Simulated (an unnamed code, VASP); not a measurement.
# Cross-check of GaP between VASP and the unnamed code, part 2 of 2

One calculation is typed for both programs; each brings its own data sets. How far apart do they land? The cell is taken from a series of runs on this material, whose earlier steps may have relaxed, scaled, displaced or heated it; both programs get it as it stands.

VASP 6.6.1 and the unnamed code.

So far: Starting point; the unnamed code: zone-centre phonons, PBE.

## 3. VASP: zone-centre phonons, PBE

Level of this step: PBE; plane waves and PAW (P, Ga_d) (VASP).

The same cell, functional and mesh now go to VASP, with its own data sets.

Lines of VASP's logs that name or quote its potential files are left out.

INCAR reads:

```
SYSTEM = GaP
PREC = Accurate
ENCUT = 500
EDIFF = 1E-08
NELM = 120
ISMEAR = 0
SIGMA = 0.01
LREAL = .FALSE.
ALGO = Normal
GGA = PE
NBANDS = 15
LORBIT = 11
LWAVE = .FALSE.
LCHARG = .FALSE.
ISIF = 2
IBRION = 8
LASPH = .TRUE.
GGA_COMPAT = .FALSE.
EFERMI = MIDGAP
KPAR = 2
```

POSCAR reads:

```
GaP
1.0
    0.0418037802      2.7940539536      2.7188740753
    2.7940539536      0.0418037802      2.7188740753
    2.8358577338      2.8358577338      0.0000000001
P Ga
1 1
Direct
    0.7518837942      0.7518837942      0.7481162058
    0.9981162058      0.9981162058      0.0018837942
```

KPOINTS reads:

```
Automatic mesh
0
Gamma
12 12 12
0 0 0
```

The projector-augmented-wave data sets are P and Ga_d (PBE family, release 64).

On the command line:

```sh
$ mpirun -np 2 vasp_std
```

Numbers of over 12 decimals in the logs are rounded to 6 here.

What it wrote:

```text
[banner, memory and clock lines left out]
running    2 mpi-ranks, on    1 nodes
 distrk:  each k-point on    1 cores,    2 groups
 distr:  one band on    1 cores,    1 groups

 POSCAR found type information on POSCAR P Ga
 POSCAR found :  2 types and       2 ions
 LDA part: xc-table for (Slater+PW92), standard interpolation
 POSCAR, INCAR and KPOINTS ok, starting setup
 FFT: planning ... GRIDC
 FFT: planning ... GRID_SOFT
 FFT: planning ... GRID
 WAVECAR not read
 entering main loop
       N       E                     dE             d eps       ncg     rms          rms(c)
DAV:   1     0.795777599288E+02    0.79578E+02   -0.89180E+03  8559   0.165E+03
DAV:   2    -0.314259111185E+01   -0.82720E+02   -0.78950E+02  9639   0.311E+02
DAV:   3    -0.926503651940E+01   -0.61224E+01   -0.61003E+01 10430   0.681E+01
DAV:   4    -0.936825081618E+01   -0.10321E+00   -0.10319E+00 10591   0.965E+00
DAV:   5    -0.937029695006E+01   -0.20461E-02   -0.20459E-02 10912   0.115E+00    0.403E+00
DAV:   6    -0.913594767355E+01    0.23435E+00   -0.40032E-01 12990   0.106E+01    0.264E+00
DAV:   7    -0.911238880345E+01    0.23559E-01   -0.90763E-02 11125   0.204E+00    0.108E+00
DAV:   8    -0.911274080815E+01   -0.35200E-03   -0.13102E-02 10349   0.144E+00    0.159E-01
DAV:   9    -0.911314463719E+01   -0.40383E-03   -0.13748E-03 10932   0.552E-01    0.883E-02
DAV:  10    -0.911321750890E+01   -0.72872E-04   -0.11398E-04 12716   0.107E-01    0.441E-02
DAV:  11    -0.911329231015E+01   -0.74801E-04   -0.10291E-04  9870   0.895E-02    0.502E-03
DAV:  12    -0.911329199011E+01    0.32004E-06   -0.39092E-06 11023   0.264E-02    0.276E-03
DAV:  13    -0.911329237628E+01   -0.38617E-06   -0.10200E-06 10473   0.777E-03    0.162E-03
DAV:  14    -0.911329234571E+01    0.30574E-07   -0.50428E-08 10929   0.261E-03    0.100E-03
DAV:  15    -0.911329235001E+01   -0.43001E-08   -0.57664E-09  8043   0.533E-04
   1 F= -.91132924E+01 E0= -.91132924E+01  d E =0.000000E+00
 Linear response reoptimize wavefunctions to high precision
DAV:   1    -0.911329235415E+01   -0.41446E-08   -0.13565E-09  8280   0.443E-04
DAV:   2    -0.911329235417E+01   -0.20918E-10   -0.19698E-10  5908   0.124E-04
 Linear response DOF=           4
 Linear response progress:
  Degree of freedom:   1/  4
       N       E                     dE             d eps       ncg     rms          rms(c)
RMM:   1    -0.511306691241E-01   -0.51131E-01    0.64312E-03 60284   0.170E+00
RMM:   2    -0.473519296344E-01    0.37787E-02   -0.55615E-03 47750   0.494E-01    0.115E-01
RMM:   3    -0.474621323492E-01   -0.11020E-03   -0.41219E-04 52673   0.155E-01    0.576E-02
RMM:   4    -0.478161069286E-01   -0.35397E-03   -0.61858E-05 52069   0.600E-02    0.113E-02
RMM:   5    -0.478515783602E-01   -0.35471E-04   -0.76612E-06 55474   0.213E-02    0.703E-03
RMM:   6    -0.478337986493E-01    0.17780E-04   -0.15020E-06 51652   0.798E-03    0.387E-03
RMM:   7    -0.478333719238E-01    0.42673E-06   -0.25343E-07 54357   0.316E-03    0.394E-04
RMM:   8    -0.478312239596E-01    0.21480E-05   -0.31014E-08 52996   0.100E-03    0.176E-04
RMM:   9    -0.478307456053E-01    0.47835E-06   -0.73540E-09 54117   0.343E-04    0.352E-05
RMM:  10    -0.478308627291E-01   -0.11712E-06   -0.68222E-09 53048   0.122E-04    0.640E-06
RMM:  11    -0.478308831962E-01   -0.20467E-07   -0.56428E-09 53984   0.513E-05    0.547E-06
RMM:  12    -0.478308795256E-01    0.36705E-08    0.16322E-08 54496   0.233E-05    0.671E-07
 first order change of Fermi-energy   0.88390E-04
 force on displaced ion       1 direction 1 :  -8.892   0.377   0.001
 Linear response progress:
  Degree of freedom:   2/  4
       N       E                     dE             d eps       ncg     rms          rms(c)
RMM:   1    -0.507146700370E-01   -0.50715E-01    0.72318E-03 18861   0.169E+00
RMM:   2    -0.472034936554E-01    0.35112E-02   -0.55558E-03 15374   0.480E-01    0.112E-01
RMM:   3    -0.472798048132E-01   -0.76311E-04   -0.39410E-04 16957   0.151E-01    0.562E-02
RMM:   4    -0.476131626618E-01   -0.33336E-03   -0.58909E-05 16664   0.585E-02    0.111E-02
RMM:   5    -0.476500087235E-01   -0.36846E-04   -0.76034E-06 17668   0.207E-02    0.700E-03
RMM:   6    -0.476328279918E-01    0.17181E-04   -0.15458E-06 16632   0.796E-03    0.370E-03
RMM:   7    -0.476326140320E-01    0.21396E-06   -0.22667E-07 16576   0.333E-03    0.662E-04
RMM:   8    -0.476308817548E-01    0.17323E-05   -0.45460E-08 16899   0.123E-03    0.250E-04
RMM:   9    -0.476302439579E-01    0.63780E-06   -0.56402E-09 17352   0.446E-04    0.453E-05
RMM:  10    -0.476302428272E-01    0.11307E-08   -0.35053E-09 16583   0.168E-04    0.134E-05
 first order change of Fermi-energy  -0.61195E+00
 force on displaced ion       1 direction 3 :   0.000   0.000  -8.915
 Linear response progress:
  Degree of freedom:   3/  4
       N       E                     dE             d eps       ncg     rms          rms(c)
RMM:   1    -0.164148996884E+00   -0.16415E+00    0.71017E-02 32851   0.799E+00
RMM:   2    -0.162807007993E+00    0.13420E-02   -0.25701E-02 50962   0.139E+00    0.506E-02
RMM:   3    -0.163094888534E+00   -0.28788E-03   -0.34074E-03 53265   0.409E-01    0.382E-02
RMM:   4    -0.162882834562E+00    0.21205E-03   -0.11508E-03 55556   0.168E-01    0.129E-02
RMM:   5    -0.162877948211E+00    0.48864E-05   -0.49485E-05 56092   0.451E-02    0.515E-03
RMM:   6    -0.162886276047E+00   -0.83278E-05   -0.88557E-06 53826   0.170E-02    0.825E-04
RMM:   7    -0.162891403673E+00   -0.51276E-05   -0.28657E-06 55069   0.702E-03    0.155E-04
RMM:   8    -0.162891346026E+00    0.57648E-07   -0.16029E-06 55790   0.293E-03    0.503E-05
RMM:   9    -0.162891233792E+00    0.11223E-06   -0.57023E-07 54552   0.121E-03    0.149E-05
RMM:  10    -0.162891263064E+00   -0.29272E-07   -0.46618E-07 56066   0.555E-04    0.105E-05
RMM:  11    -0.162891272597E+00   -0.95326E-08   -0.10642E-07 54220   0.252E-04    0.572E-06
RMM:  12    -0.162891244994E+00    0.27603E-07    0.80132E-08 55722   0.126E-04    0.191E-06
RMM:  13    -0.162891252354E+00   -0.73603E-08   -0.26889E-08 56145   0.638E-05    0.221E-06
 first order change of Fermi-energy   0.98977E-05
 force on displaced ion       2 direction 1 :  -8.914   0.377  -0.002
 Linear response progress:
  Degree of freedom:   4/  4
       N       E                     dE             d eps       ncg     rms          rms(c)
RMM:   1    -0.163879904717E+00   -0.16388E+00    0.84025E-02 10581   0.804E+00
RMM:   2    -0.162619590521E+00    0.12603E-02   -0.24839E-02 16042   0.137E+00    0.499E-02
RMM:   3    -0.162944163639E+00   -0.32457E-03   -0.39041E-03 16969   0.423E-01    0.369E-02
RMM:   4    -0.162756828274E+00    0.18734E-03   -0.14733E-03 17684   0.172E-01    0.145E-02
RMM:   5    -0.162721818634E+00    0.35010E-04   -0.45712E-05 17861   0.446E-02    0.479E-03
RMM:   6    -0.162727771174E+00   -0.59525E-05   -0.50249E-06 17392   0.166E-02    0.877E-04
RMM:   7    -0.162734075988E+00   -0.63048E-05   -0.97485E-07 17476   0.687E-03    0.179E-04
RMM:   8    -0.162734366501E+00   -0.29051E-06   -0.21981E-07 17840   0.292E-03    0.827E-05
RMM:   9    -0.162734194335E+00    0.17217E-06   -0.51976E-08 17336   0.121E-03    0.240E-05
RMM:  10    -0.162734152610E+00    0.41724E-07   -0.14656E-08 17815   0.542E-04    0.127E-05
RMM:  11    -0.162734250755E+00   -0.98145E-07   -0.48114E-09 17312   0.253E-04    0.506E-06
RMM:  12    -0.162734232560E+00    0.18196E-07   -0.47229E-10 18137   0.123E-04    0.255E-06
RMM:  13    -0.162734232145E+00    0.41431E-09   -0.15840E-10 17780   0.604E-05    0.161E-06
 first order change of Fermi-energy   0.61273E+00
 force on displaced ion       2 direction 3 :  -0.000  -0.000  -8.940
 Linear response finished
```

Hardware: 2 MPI ranks of Intel Xeon Platinum 8375C at 2.90GHz (Ice Lake), shared host.

From OUTCAR (step 3):

```text
ion  position               nearest neighbor table
   1  0.752  0.752  0.748-   2 2.39   2 2.39   2 2.41   2 2.41
   2  0.998  0.998  0.002-   1 2.39   1 2.39   1 2.41   1 2.41

  LATTYP: Found a body centered orthorhombic cell.
 ALAT       =     3.8922695223
 B/A-ratio  =     1.0303778927
 C/A-ratio  =     1.3970636204

 Subroutine GETGRP returns: Found  4 space group operations
 (whereof  4 operations were pure point group operations)

The static configuration has the point symmetry C_2v.

 Found    280 irreducible k-points:

   k-points           NKPTS =    280   k-points in BZ     NKDIM =    280   number of bands    NBANDS=     15

   dimension x,y,z NGX =    28 NGY =   28 NGZ =   30
   dimension x,y,z NGXF=    56 NGYF=   56 NGZF=   60

   ENCUT  =  500.0 eV  36.75 Ry    6.06 a.u.   7.11  7.11  7.31*2*pi/ulx,y,z

   NELECT =      18.0000    total number of electrons

 k-points in reciprocal lattice and weights: Automatic mesh
   0.00000000  0.00000000  0.00000000       0.001
   0.08333333  0.00000000 -0.00000000       0.002
   0.16666667  0.00000000 -0.00000000       0.002
   0.25000000  0.00000000 -0.00000000       0.002
   0.33333333  0.00000000 -0.00000000       0.002
   0.41666667  0.00000000  0.00000000       0.002
   0.50000000  0.00000000 -0.00000000       0.001
   0.08333333  0.08333333 -0.00000000       0.001
   0.16666667  0.08333333  0.00000000       0.002
[...]
0.25000000  0.25000000  0.50000000       0.001
  -0.25000000  0.25000000  0.50000000       0.001

 average (electrostatic) potential at core
       1 -83.8478       2 -65.8100

  Total       -0.4918802     -0.4918802     -0.0076876     -0.4819552     -0.0000000     -0.0000000
  in kB      -18.5685696    -18.5685696     -0.2902095    -18.1939001     -0.0000000     -0.0000000
  external PRESSURE =     -12.4757829 kB  Pullay stress =       0.0000000 kB

  energy-cutoff  :      500.00
  volume of cell :       42.44
      direct lattice vectors                 reciprocal lattice vectors
     0.041803780  2.794053954  2.718874075    -0.181669532  0.181669532  0.183899653
     2.794053954  0.041803780  2.718874075     0.181669532 -0.181669532  0.183899653
     2.835857734  2.835857734  0.000000000     0.176313499  0.176313499 -0.183899653

 POSITION                                       TOTAL-FORCE (eV/Angst)
 -----------------------------------------------------------------------------------
      4.25379      4.25379      4.08855         0.000000      0.000000     -0.002657
      2.83586      2.83586      5.42750        -0.000000     -0.000000      0.002657
 -----------------------------------------------------------------------------------
    total drift:                                0.000020      0.000020      0.000638

 Eigenvectors and eigenvalues of the dynamical matrix
 ----------------------------------------------------

   1 f  =   10.281306 THz    64.599350 2PiTHz  342.947451 cm-1    42.520046 meV
             X         Y         Z           dx          dy          dz
      4.253787  4.253787  4.088555    -0.588162    0.588162    0.000000
      2.835858  2.835858  5.427505     0.392511   -0.392511   -0.000000

   2 f  =   10.083836 THz    63.358610 2PiTHz  336.360561 cm-1    41.703376 meV
             X         Y         Z           dx          dy          dz
      4.253787  4.253787  4.088555     0.000000    0.000000    0.831761
      2.835858  2.835858  5.427505    -0.000000   -0.000000   -0.555134

   3 f  =    9.854608 THz    61.918327 2PiTHz  328.714334 cm-1    40.755365 meV
             X         Y         Z           dx          dy          dz
      4.253787  4.253787  4.088555     0.588157    0.588157   -0.000000
      2.835858  2.835858  5.427505    -0.392519   -0.392519    0.000000

   4 f/i=    0.005823 THz     0.036588 2PiTHz    0.194238 cm-1     0.024082 meV
             X         Y         Z           dx          dy          dz
      4.253787  4.253787  4.088555    -0.392519   -0.392519    0.000000
      2.835858  2.835858  5.427505    -0.588157   -0.588157    0.000000

   5 f/i=    0.005952 THz     0.037399 2PiTHz    0.198547 cm-1     0.024617 meV
             X         Y         Z           dx          dy          dz
      4.253787  4.253787  4.088555    -0.392511    0.392511   -0.000000
      2.835858  2.835858  5.427505    -0.588162    0.588162   -0.000000

   6 f/i=    0.006315 THz     0.039679 2PiTHz    0.210647 cm-1     0.026117 meV
             X         Y         Z           dx          dy          dz
      4.253787  4.253787  4.088555     0.000000   -0.000000   -0.555134
      2.835858  2.835858  5.427505     0.000000   -0.000000   -0.831761

 ELASTIC MODULI CONTR FROM IONIC RELAXATION (kBar)
 Direction    XX          YY          ZZ          XY          YZ          ZX
 --------------------------------------------------------------------------------
 XX          -1.5748     -1.5748     -2.2056     14.8932      0.0000      0.0000
 YY          -1.5748     -1.5748     -2.2056     14.8932      0.0000      0.0000
 ZZ          -2.2056     -2.2056     -3.0891     20.8590     -0.0000     -0.0000
 XY          14.8932     14.8932     20.8590   -140.8502     -0.0000     -0.0000
 YZ           0.0000      0.0000     -0.0000     -0.0000   -143.0799     30.9916
 ZX           0.0000      0.0000     -0.0000     -0.0000     30.9916   -130.2732
 --------------------------------------------------------------------------------
```

## 4. Comparison

Known differences besides the potentials themselves: fixed occupations in the unnamed code, narrow Gaussian smearing in VASP; the cutoff is 420 eV in the unnamed code and 500 eV in VASP. Total energies have different zeros and are not compared.

Compared:

```csv
quantity,unnamed code,VASP,difference
optical mode 1 (cm⁻¹),329.6,328.7,+0.27 %
optical mode 2 (cm⁻¹),337.3,336.4,+0.27 %
optical mode 3 (cm⁻¹),344.1,342.9,+0.34 %
```

Modes are paired by rising frequency, not by their patterns, so a pair may set unlike modes beside each other; they are those without the splitting of longitudinal modes.

## 5. What came out

| Quantity | Value |
| --- | --- |
| r.m.s. difference of the optical zone-centre modes, each program's sorted by frequency (zone-centre phonons, PBE) | 0.99 cm⁻¹ |

What this shows: The r.m.s. difference of the optical zone-centre modes, each program's sorted by frequency is 0.99 cm⁻¹ (zone-centre phonons, PBE). How closely two codes agree says nothing of how well the functional describes the real material.

[Lines on the potential files, build, host, timing and source positions are cut from VASP's logs without a mark.]

[Logs are printed without paths, hosts, clocks, repeated set-up lines and the standing remarks that a program may print on its own settings, such as how far it seeks lower states.]

[Hosts, paths, dates, database ids (printed as entryN), source tags and the programs' standing remarks are cut or masked in the printed files.]

[VASP runs that did not converge can be left out without a line of their own.]
